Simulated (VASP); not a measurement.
# K2TiF6 (P-3m1): formation energy of a point defect

Aim: the formation energy and local structure of a point defect in K2TiF6 (P-3m1). The start is a computed cell from the Materials Project.

Calculated with VASP 6.6.1; PBEsol, no spin polarisation; plane waves and PAW (K_pv, Ti, F), in the first sound run; inputs show where later runs differ.

**1. The host crystal**

Symmetry: P-3m1, No. 164, trigonal system. Conventional cell: a = 5.685 Å, b = 5.685 Å, c = 4.590 Å, α = 90.00°, β = 90.00°, γ = 120.00°. Nearest to K lie 12 F at 2.76 to 2.98 Å. Ti has 6 F at 1.88 Å nearest. F has 1 Ti at 1.88 Å and 4 K at 2.76 to 2.98 Å nearest. Farther neighbours and most contacts between anions are not listed.

Structure file:

```xyz
9
Lattice="5.6851 0.0000 0.0000 -2.8425 4.9234 0.0000 0.0000 0.0000 4.5902" Properties=species:S:1:pos:R:3 pbc="T T T"
K     0.0000    3.2823    3.2030
K     2.8425    1.6411    1.3872
Ti    0.0000    0.0000    0.0000
F     1.3509    0.7800    3.5450
F     4.3341    0.7800    3.5450
F     2.8425    3.3635    3.5450
F     0.0000    1.5599    1.0452
F     1.4916    4.1434    1.0452
F    -1.4916    4.1434    1.0452
```

**2. Relaxing the host crystal**

The later steps need the crystal at this functional's own lattice; a raised cutoff keeps the stress reliable while the cell changes.

Input file INCAR:

```
SYSTEM = K2TiF6
PREC = Normal
ENCUT = 520
EDIFF = 1E-05
NELM = 120
ISMEAR = 0
SIGMA = 0.05
LREAL = Auto
ALGO = Fast
GGA = PS
NBANDS = 39
LORBIT = 11
LWAVE = .FALSE.
LCHARG = .FALSE.
KPAR = 4
IBRION = 2
NSW = 40
ISIF = 3
EDIFFG = -0.03
POTIM = 0.4
```

Input file POSCAR:

```
K2TiF6
1.0
    5.6850566000      0.0000000000      0.0000000000
   -2.8425283000      4.9234034000      0.0000000000
    0.0000000000      0.0000000000      4.5901625000
K Ti F
2 1 6
Direct
    0.3333333300      0.6666666700      0.6977871700
    0.6666666700      0.3333333300      0.3022128300
    0.0000000000      0.0000000000      0.0000000000
    0.3168402600      0.1584201300      0.7723001100
    0.8415798700      0.1584201300      0.7723001100
    0.8415798700      0.6831597400      0.7723001100
    0.1584201300      0.3168402600      0.2276998900
    0.6831597400      0.8415798700      0.2276998900
    0.1584201300      0.8415798700      0.2276998900
```

Input file KPOINTS:

```
Automatic mesh
0
Gamma
3 3 4
0 0 0
```

The projector-augmented-wave data sets are K_pv, Ti and F (PBE family, release 64).

Launch:

```console
> mpirun -np 4 vasp_std
```

Log:

```text
[banner, memory and clock lines left out]
running    4 mpi-ranks, on    1 nodes
 distrk:  each k-point on    1 cores,    4 groups
 distr:  one band on    1 cores,    1 groups

 POSCAR found type information on POSCAR K TiF
 POSCAR found :  3 types and       9 ions
|                                                                             |
|               ----> ADVICE to this user running VASP <----                  |
|                                                                             |
|     You enforced a specific xc type in the INCAR file but a different       |
|     [... a line on the potential file left out ...]
|     I HOPE YOU KNOW WHAT YOU ARE DOING!                                     |
|                                                                             |

 LDA part: xc-table for (Slater+PW92), standard interpolation
 POSCAR, INCAR and KPOINTS ok, starting setup
 FFT: planning ... GRIDC
 FFT: planning ... GRID_SOFT
 FFT: planning ... GRID
 WAVECAR not read
 entering main loop
       N       E                     dE             d eps       ncg     rms          rms(c)
DAV:   1     0.672211203823E+03    0.67221E+03   -0.28771E+04   780   0.151E+03
DAV:   2     0.119028615477E+02   -0.66031E+03   -0.63238E+03  1048   0.402E+02
DAV:   3    -0.590759764107E+02   -0.70979E+02   -0.70686E+02   885   0.146E+02
DAV:   4    -0.604049500295E+02   -0.13290E+01   -0.13273E+01   928   0.217E+01
DAV:   5    -0.604305848997E+02   -0.25635E-01   -0.25633E-01   887   0.300E+00    0.338E+01
RMM:   6    -0.511022026670E+02    0.93284E+01   -0.30696E+01   781   0.251E+01    0.979E+00
RMM:   7    -0.511329013197E+02   -0.30699E-01   -0.26771E+00   781   0.715E+00    0.945E+00
RMM:   8    -0.512918454128E+02   -0.15894E+00   -0.21242E+00   800   0.686E+00    0.731E+00
RMM:   9    -0.510806472719E+02    0.21120E+00   -0.33030E-01   784   0.258E+00    0.156E+00
RMM:  10    -0.510764858829E+02    0.41614E-02   -0.55326E-02   784   0.112E+00    0.824E-01
RMM:  11    -0.510738147715E+02    0.26711E-02   -0.31789E-02   795   0.779E-01    0.458E-01
RMM:  12    -0.510725356788E+02    0.12791E-02   -0.26224E-03   781   0.282E-01    0.511E-02
RMM:  13    -0.510726595730E+02   -0.12389E-03   -0.10697E-03   773   0.166E-01    0.693E-02
RMM:  14    -0.510725751845E+02    0.84388E-04   -0.46373E-04   727   0.111E-01    0.981E-03
RMM:  15    -0.510725768469E+02   -0.16624E-05   -0.29108E-05   547   0.281E-02
   1 F= -.51072577E+02 E0= -.51072577E+02  d E =-.510726E+02
 curvature:   0.00 expect dE= 0.000E+00 dE for cont linesearch  0.000E+00
 trial: gam= 0.00000 g(F)=  0.253E-02 g(S)=  0.238E-01 ort = 0.000E+00 (trialstep = 0.100E+01)
 search vector abs. value=  0.264E-01
 bond charge predicted
       N       E                     dE             d eps       ncg     rms          rms(c)
DAV:   1    -0.512475612513E+02   -0.17499E+00   -0.37857E+00   857   0.122E+01    0.342E+00
RMM:   2    -0.511199785504E+02    0.12758E+00   -0.74655E-01   780   0.433E+00    0.246E+00
RMM:   3    -0.510837470880E+02    0.36231E-01   -0.58448E-02   780   0.124E+00    0.749E-01
RMM:   4    -0.510808944828E+02    0.28526E-02   -0.18850E-02   798   0.708E-01    0.311E-01
RMM:   5    -0.510801576213E+02    0.73686E-03   -0.20456E-03   780   0.303E-01    0.739E-02
RMM:   6    -0.510801700444E+02   -0.12423E-04   -0.27405E-04   786   0.119E-01    0.258E-02
RMM:   7    -0.510801643111E+02    0.57333E-05   -0.63393E-05   710   0.481E-02
   2 F= -.51080164E+02 E0= -.51080164E+02  d E =-.758746E-02
[...]
3 F= -.51081590E+02 E0= -.51081590E+02  d E =-.901284E-02
[...]
4 F= -.51086894E+02 E0= -.51086894E+02  d E =-.530480E-02
 ZBRENT: can't locate minimum, use default step
 trial-energy change:   -0.005305  1 .order   -0.005392   -0.005753   -0.005030
 step:   3.7620(harm=  7.4856)  dis= 0.01551  next Energy=   -51.104485 (dE=-0.229E-01)
 bond charge predicted
       N       E                     dE             d eps       ncg     rms          rms(c)
DAV:   1    -0.512710275755E+02   -0.18413E+00   -0.13056E+01   780   0.221E+01    0.346E+00
RMM:   2    -0.511224112549E+02    0.14862E+00   -0.75949E-01   780   0.467E+00    0.104E+00
RMM:   3    -0.510956703035E+02    0.26741E-01   -0.71216E-02   785   0.143E+00    0.644E-01
RMM:   4    -0.510937624958E+02    0.19078E-02   -0.28556E-02   785   0.860E-01    0.245E-01
RMM:   5    -0.510931067210E+02    0.65577E-03   -0.40341E-03   782   0.412E-01    0.813E-02
RMM:   6    -0.510930451025E+02    0.61619E-04   -0.45161E-04   796   0.140E-01    0.378E-02
RMM:   7    -0.510930479935E+02   -0.28910E-05   -0.23097E-04   756   0.801E-02    0.240E-02
RMM:   8    -0.510930374524E+02    0.10541E-04   -0.43645E-05   638   0.393E-02    0.260E-03
RMM:   9    -0.510930376751E+02   -0.22262E-06   -0.54776E-06   451   0.145E-02
   5 F= -.51093038E+02 E0= -.51093038E+02  d E =-.114480E-01
 curvature:  -3.14 expect dE=-0.144E-03 dE for cont linesearch -0.803E-05
 trial: gam= 0.01236 g(F)=  0.334E-04 g(S)=  0.125E-04 ort = 0.139E-03 (trialstep = 0.150E+01)
 search vector abs. value=  0.506E-04
 reached required accuracy - stopping structural energy minimisation
```

The job ended after 39 s (4 MPI ranks of AMD EPYC 7R43, shared host; peak memory 0.72 GiB; 2.6 min of CPU time).

The logs omit lines about the potential files and the build; timing stands in the text.

From OUTCAR (step 2):

```text
ion  position               nearest neighbor table
   1  0.333  0.667  0.698-   9 2.76   7 2.76   8 2.76   4 2.86   6 2.86   5 2.86   5 2.86   4 2.86
                             6 2.86   9 2.98   7 2.98   8 2.98   3 3.56   3 3.56   3 3.56   2 3.75
   2  0.667  0.333  0.302-   5 2.76   6 2.76   4 2.76   8 2.86   7 2.86   9 2.86   9 2.86   8 2.86
                             7 2.86   5 2.98   6 2.98   4 2.98   3 3.56   3 3.56   3 3.56   1 3.75
   3  0.000  0.000  0.000-   6 1.88   7 1.88   4 1.88   8 1.88   5 1.88   9 1.88   1 3.56   2 3.56
                             1 3.56   2 3.56   2 3.56   1 3.56
   4  0.317  0.158  0.772-   3 1.88   2 2.76   1 2.86   1 2.86   2 2.98
   5  0.842  0.158  0.772-   3 1.88   2 2.76   1 2.86   1 2.86   2 2.98
   6  0.842  0.683  0.772-   3 1.88   2 2.76   1 2.86   1 2.86   2 2.98
   7  0.158  0.317  0.228-   3 1.88   1 2.76   2 2.86   2 2.86   1 2.98
   8  0.683  0.842  0.228-   3 1.88   1 2.76   2 2.86   2 2.86   1 2.98
   9  0.158  0.842  0.228-   3 1.88   1 2.76   2 2.86   2 2.86   1 2.98

  LATTYP: Found a hexagonal cell.
 ALAT       =     5.6850566000
 C/A-ratio  =     0.8074084082

 Subroutine GETGRP returns: Found 12 space group operations
 (whereof 12 operations were pure point group operations)

The static configuration has the point symmetry D_3d.

 Found     10 irreducible k-points:

   k-points           NKPTS =     10   k-points in BZ     NKDIM =     10   number of bands    NBANDS=     39

   dimension x,y,z NGX =    32 NGY =   32 NGZ =   28
   dimension x,y,z NGXF=    64 NGYF=   64 NGZF=   56

   ENCUT  =  520.0 eV  38.22 Ry    6.18 a.u.  10.57 10.57  8.53*2*pi/ulx,y,z

   NELECT =      60.0000    total number of electrons

 k-points in reciprocal lattice and weights: Automatic mesh
   0.00000000  0.00000000  0.00000000       0.028
   0.33333333 -0.00000000  0.00000000       0.167
   0.33333333  0.33333333  0.00000000       0.056
   0.00000000  0.00000000  0.25000000       0.056
   0.33333333 -0.00000000  0.25000000       0.167
   0.00000000  0.33333333  0.25000000       0.167
   0.33333333  0.33333333  0.25000000       0.111
   0.00000000  0.00000000  0.50000000       0.028
   0.33333333 -0.00000000  0.50000000       0.167
   0.33333333  0.33333333  0.50000000       0.056

 average (electrostatic) potential at core
       1 -13.6248       2 -13.6248       3 -32.2628       4 -80.1844       5 -80.1844
       6 -80.1844       7 -80.1844       8 -80.1844       9 -80.1844

 E-fermi :  -3.9700

 k-point     1 :       0.0000    0.0000    0.0000
  band No.  band energies     occupation
    ...
     26      -4.5988      2.00000
     27      -4.4361      2.00000
     28      -4.3554      2.00000
     29      -4.3554      2.00000
     30      -4.2877      2.00000
     31       0.3788      0.00000
     32       0.4372      0.00000
     33       0.4372      0.00000
     34       3.1515      0.00000
     35       3.1515      0.00000
    ...

 k-point     2 :       0.3333   -0.0000    0.0000
  band No.  band energies     occupation
    ...
     26      -4.6735      2.00000
     27      -4.5043      2.00000
     28      -4.4497      2.00000
     29      -4.4267      2.00000
     30      -4.3424      2.00000
     31       0.4090      0.00000
     32       0.4691      0.00000
     33       0.5251      0.00000
     34       2.9409      0.00000
     35       3.1622      0.00000
    ...

 k-point     3 :       0.3333    0.3333    0.0000
  band No.  band energies     occupation
    ...
     26      -5.0439      2.00000
     27      -4.4846      2.00000
     28      -4.4713      2.00000
     29      -4.4713      2.00000
     30      -4.4186      2.00000
     31       0.4490      0.00000
     32       0.5143      0.00000
     33       0.5144      0.00000
     34       2.9952      0.00000
     35       2.9952      0.00000
    ...

  Total        0.0265927      0.0265927      0.0388857      0.0000000      0.0000000      0.0000000
  in kB        0.3196710      0.3196710      0.4674453      0.0000000      0.0000000      0.0000000
  external PRESSURE =       0.3689291 kB  Pullay stress =       0.0000000 kB

  energy-cutoff  :      520.00
  volume of cell :      133.28
      direct lattice vectors                 reciprocal lattice vectors
     5.751072503  0.000000000  0.000000000     0.173880611  0.100390018 -0.000000000
    -2.875536252  4.980574848  0.000000000     0.000000000  0.200780037  0.000000000
     0.000000000  0.000000000  4.653090499    -0.000000000 -0.000000000  0.214910929

 POSITION                                       TOTAL-FORCE (eV/Angst)
 -----------------------------------------------------------------------------------
     -0.00000      3.32038      3.25712         0.000000      0.000000      0.016442
      2.87554      1.66019      1.39598         0.000000      0.000000     -0.016442
      0.00000      0.00000      4.65309         0.000000      0.000000      0.000000
      1.35511      0.78237      3.60316         0.000417      0.000241     -0.007353
      4.39596      0.78237      3.60316        -0.000417      0.000241     -0.007353
      2.87554      3.41583      3.60316         0.000000     -0.000481     -0.007353
      0.00000      1.56475      1.04993         0.000000      0.000481      0.007353
      1.52042      4.19820      1.04993        -0.000417     -0.000241      0.007353
     -1.52042      4.19820      1.04993         0.000417     -0.000241      0.007353
 -----------------------------------------------------------------------------------
    total drift:                                0.000000     -0.000000     -0.000000

  FREE ENERGIE OF THE ION-ELECTRON SYSTEM (eV)
  ---------------------------------------------------
  free  energy   TOTEN  =       -51.0930376751 eV

  energy  without entropy=      -51.0930376751  energy(sigma->0) =      -51.09303768

 reached required accuracy - stopping structural energy minimisation

 total charge
# of ion       s       p       d       tot
------------------------------------------
    1        0.045   6.055   0.054   6.154
    2        0.045   6.055   0.054   6.154
    3        0.582   1.158   2.677   4.417
    4        1.741   4.335   0.000   6.075
    5        1.741   4.335   0.000   6.075
    6        1.741   4.335   0.000   6.075
    7        1.741   4.335   0.000   6.075
    8        1.741   4.335   0.000   6.075
    9        1.741   4.335   0.000   6.075
--------------------------------------------------
tot         11.117  39.275   2.784  53.176

[... 3 further parts left out ...]
```

CONTCAR:

```
K2TiF6
   1.00000000000000
     5.7510725031258696    0.0000000000000000    0.0000000000000000
    -2.8755362515629348    4.9805748478488008    0.0000000000000000
     0.0000000000000000    0.0000000000000000    4.6530904993081315
  K               Ti              F
     2     1     6
Direct
     0.3333333300000021    0.6666666699999979    0.6999896456310387
     0.6666666699999979    0.3333333300000021    0.3000103543689613
     0.0000000000000000    0.0000000000000000    1.0000000000000000
     0.3141701560744767    0.1570850780372234    0.7743593871093317
     0.8429149219627396    0.1570850780372234    0.7743593871093317
     0.8429149219627766    0.6858298439255602    0.7743593871093317
     0.1570850780372234    0.3141701560744397    0.2256406128906682
     0.6858298439255233    0.8429149219627766    0.2256406128906682
     0.1570850780372604    0.8429149219627766    0.2256406128906682
```

This run has no spin polarisation, so a moment on Ti, if there is one, isn't seen. The gap is read on the k-mesh alone, so it is an upper bound where the band edges lie off the mesh. LASPH is off, so gradient terms of the non-spherical density inside the spheres are left out; for open d or f shells this can shift gaps and moments. The PAW data sets were made with PBE, which is usual practice but a small mismatch for other functionals. The data set Ti keeps the semicore shell frozen, which is cheaper and a little less accurate. The run keeps the 12 symmetry operations of its start, so it cannot find a distortion of lower symmetry.

Relaxation path:

| step | energy less that of the first step (eV) | largest force (eV/Å) | pressure (GPa) | volume (Å³) |
| --- | --- | --- | --- | --- |
| 1 | 0.0000 | 0.0995 | 1.70 | 128.48 |
| 2 | -0.0076 | 0.2530 | -0.37 | 130.74 |
| 3 | -0.0090 | 0.1545 | 0.23 | 130.06 |
| 4 | -0.0143 | 0.1175 | 0.30 | 130.86 |
| 5 | -0.0205 | 0.0164 | 0.04 | 133.28 |

| conventional cell, symmetrised | before | after | change |
| --- | --- | --- | --- |
| a (Å) | 5.685 | 5.751 | +1.2 % |
| b (Å) | 5.685 | 5.751 | +1.2 % |
| c (Å) | 4.590 | 4.653 | +1.4 % |
| volume (Å³/atom) | 14.28 | 14.81 | +3.7 % |

The atoms that moved most (Å, as changes of fractional coordinates times the final cell):

| atom | dx | dy | dz | length |
| --- | --- | --- | --- | --- |
| F4 | -0.012 | -0.007 | 0.010 | 0.016 |
| F5 | 0.012 | -0.007 | 0.010 | 0.016 |
| F8 | 0.012 | 0.007 | -0.010 | 0.016 |
| F9 | -0.012 | 0.007 | -0.010 | 0.016 |
| F7 | 0.000 | -0.013 | -0.010 | 0.016 |
| F6 | 0.000 | 0.013 | 0.010 | 0.016 |
| K2 | 0.000 | 0.000 | -0.010 | 0.010 |
| K1 | 0.000 | 0.000 | 0.010 | 0.010 |

The relaxed structure:

```
K Ti F
1.0
     5.75107    0.00000    0.00000
    -2.87554    4.98057    0.00000
     0.00000    0.00000    4.65309
K Ti F
2 1 6
Direct
  0.33333 0.66667 0.69999
  0.66667 0.33333 0.30001
  0.00000 0.00000 0.00000
  0.31417 0.15709 0.77436
  0.84291 0.15709 0.77436
  0.84291 0.68583 0.77436
  0.15709 0.31417 0.22564
  0.68583 0.84291 0.22564
  0.15709 0.84291 0.22564
```

A gap read on the k-mesh alone can miss the band edges.

This step gave:

```yaml
electronic_cycles: 43
electrons: 60
free_energy_toten: -51.0930 eV
fermi_energy: -3.97 eV
labelled_metallic_from_the_levels_on_this_mesh: no
gap_on_the_k_mesh: 4.662 eV
least_direct_gap_on_the_k_mesh: 4.667 eV
```

The run ended after 5 ionic steps, 0.020 eV below its first step, once forces and stress met EDIFFG = -0.03.

(Part 1 of 7 ends here.)

[Lines on the potential files, build, host, timing and source positions are cut from VASP's logs without a mark.]

[Logs are printed without paths, hosts, clocks, repeated set-up lines and the standing remarks that a program may print on its own settings, such as how far it seeks lower states.]

[Hosts, paths, dates, database ids (printed as entryN), source tags and the programs' standing remarks are cut or masked in the printed files.]

[In band tables of VASP the shares of atoms and orbitals are scaled to a sum of 1 inside the atoms' spheres.]

[Runs that stopped without an error message from VASP are left out.]
